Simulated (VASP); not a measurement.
Crystal: O.

```
O
1.0
     1.69782   -1.68376    0.00000
     1.69782    1.68376    0.00000
    -1.36119    0.00000    4.34950
O
2
Direct
  0.05586 0.05586 0.13951
  0.94414 0.94414 0.86049
```

| Item | Value |
| --- | --- |
| Program | VASP 6.6.1 |
| Task | relaxation of cell and atoms |
| Functional | PBE |
| Potentials or basis | VASP PAW PBE potentials, release 64 (O) |
| Cutoff | 600 eV |
| k mesh | 12 × 12 × 6 |
| Occupations | gaussian, width 0.02 eV |
| Spin | no spin polarisation |

At the start: pressure 3.4 GPa; volume 12.43 Å³/atom.

**Question.** How do energy, volume and symmetry change on relaxing?

**Answer.** Over 37 steps the energy falls by 5.1 meV/atom and the volume is 12.20 Å³/atom (-1.9 %); space group C2/m (No. 12, to 0.05 Å).

The path:
```tsv
step	energy change (eV)	largest force (eV/Å)	pressure (GPa)	volume (Å³)
1	0.0000	1.1734	3.41	24.87
2	0.5131	6.1842	-16.84	25.82
3	-0.0083	0.2597	-0.31	24.96
4	-0.0087	0.0527	0.23	24.95
5	-0.0088	0.0055	0.37	24.94
6	-0.0088	0.0215	0.42	24.94
7	-0.0092	0.0238	0.24	25.03
8	-0.0095	0.0269	-0.03	25.18
9	-0.0095	0.0260	-0.01	25.19
10	-0.0094	0.0277	-0.10	25.23
11	-0.0095	0.0280	-0.10	25.20
12	-0.0095	0.0272	-0.06	25.20
13	-0.0093	0.1584	-0.52	25.19
14	-0.0095	0.0093	-0.15	25.20
15	-0.0095	0.0046	-0.18	25.17
16	-0.0096	0.0117	-0.08	25.10
17	-0.0097	0.0404	0.03	24.96
18	-0.0097	0.1049	0.26	24.67
19	-0.0098	0.0678	0.12	24.85
20	-0.0098	0.0612	0.10	24.84
21	-0.0098	0.0472	0.01	24.81
22	-0.0098	0.0602	-0.09	24.76
23	-0.0099	0.0540	-0.12	24.73
24	-0.0100	0.0392	0.00	24.65
25	-0.0102	0.0290	0.14	24.50
26	-0.0101	0.1067	0.44	24.18
27	-0.0102	0.0576	0.25	24.38
28	-0.0102	0.0329	0.04	24.31
29	-0.0102	0.0032	0.12	24.34
30	-0.0102	0.0033	0.14	24.34
31	-0.0102	0.0296	0.19	24.36
32	-0.0102	0.0101	0.12	24.35
33	-0.0102	0.0048	0.14	24.34
34	-0.0102	0.0045	0.10	24.34
35	-0.0102	0.0042	0.10	24.35
36	-0.0102	0.0033	0.10	24.36
37	-0.0103	0.0026	0.02	24.40
```

Final structure:
```
CELL_PARAMETERS angstrom
1.69331 -1.70710 -0.00297
1.69331 1.70710 -0.00297
-1.36525 0.00000 4.22306
ATOMIC_POSITIONS crystal
O 0.05900 0.05900 0.14559
O 0.94100 0.94100 0.85441
```

Caveat: the standard files for N, O and F lose accuracy on very short bonds; spin is off for a triplet molecule.

Cost: the PBE cell relaxation behind this (2 atoms in its input) took 12 min on one MPI rank of Intel Xeon Platinum 8488C (Sapphire Rapids). The command was `mpirun -np 1 vasp_std > vasp.out`. The host was shared, so the time is rough.
